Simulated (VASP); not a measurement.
V3Sn, 8 atoms in the cell. The structure is cubic, space group Pm-3n (No. 223). Conventional cell: a = 4.958 Å, b = 4.958 Å, c = 4.958 Å, α = 90.00°, β = 90.00°, γ = 90.00°. V (site symmetry -4m2) is surrounded by 2 V at 2.48 Å and 4 Sn at 2.77 Å. Sn (site symmetry m-3) has 12 V at 2.77 Å as nearest neighbours. 

- Program: VASP 6.6.1
- Task: single point
- Functional: PBE
- Potentials or basis: VASP PAW PBE potentials, release 64 (V_sv, Sn_d)
- Cutoff: 520 eV
- k mesh: 5 × 5 × 5
- Occupations: fermi-dirac, width 0.1 eV
- Spin: collinear spin, typed start
- Starting moments: [2.0, 2.0, 2.0, 2.0, 2.0, 2.0, 0.0, 0.0] μB
- Dipole correction: no
- Further INCAR settings: ALGO = Normal; EDIFF = 1e-06; NBANDS = 67

Potentials or basis: VASP PAW PBE potentials, release 64 (V_sv, Sn_d).

Run with:

```bash
$ cat potpaw_PBE.64/V_sv/POTCAR potpaw_PBE.64/Sn_d/POTCAR > POTCAR
$ mpirun -np 1 vasp_std > vasp.out
```

Hardware: 1 thread of Intel(R) Xeon(R) 6975P-C (Granite Rapids) (shared host).

Question: Estimate the wall time of this run.

Answer: Wall time 96 s on 1 thread of Intel(R) Xeon(R) 6975P-C (Granite Rapids), on a shared host, peak memory 0.34 GiB. Counts: scf iterations 15, k points 10.
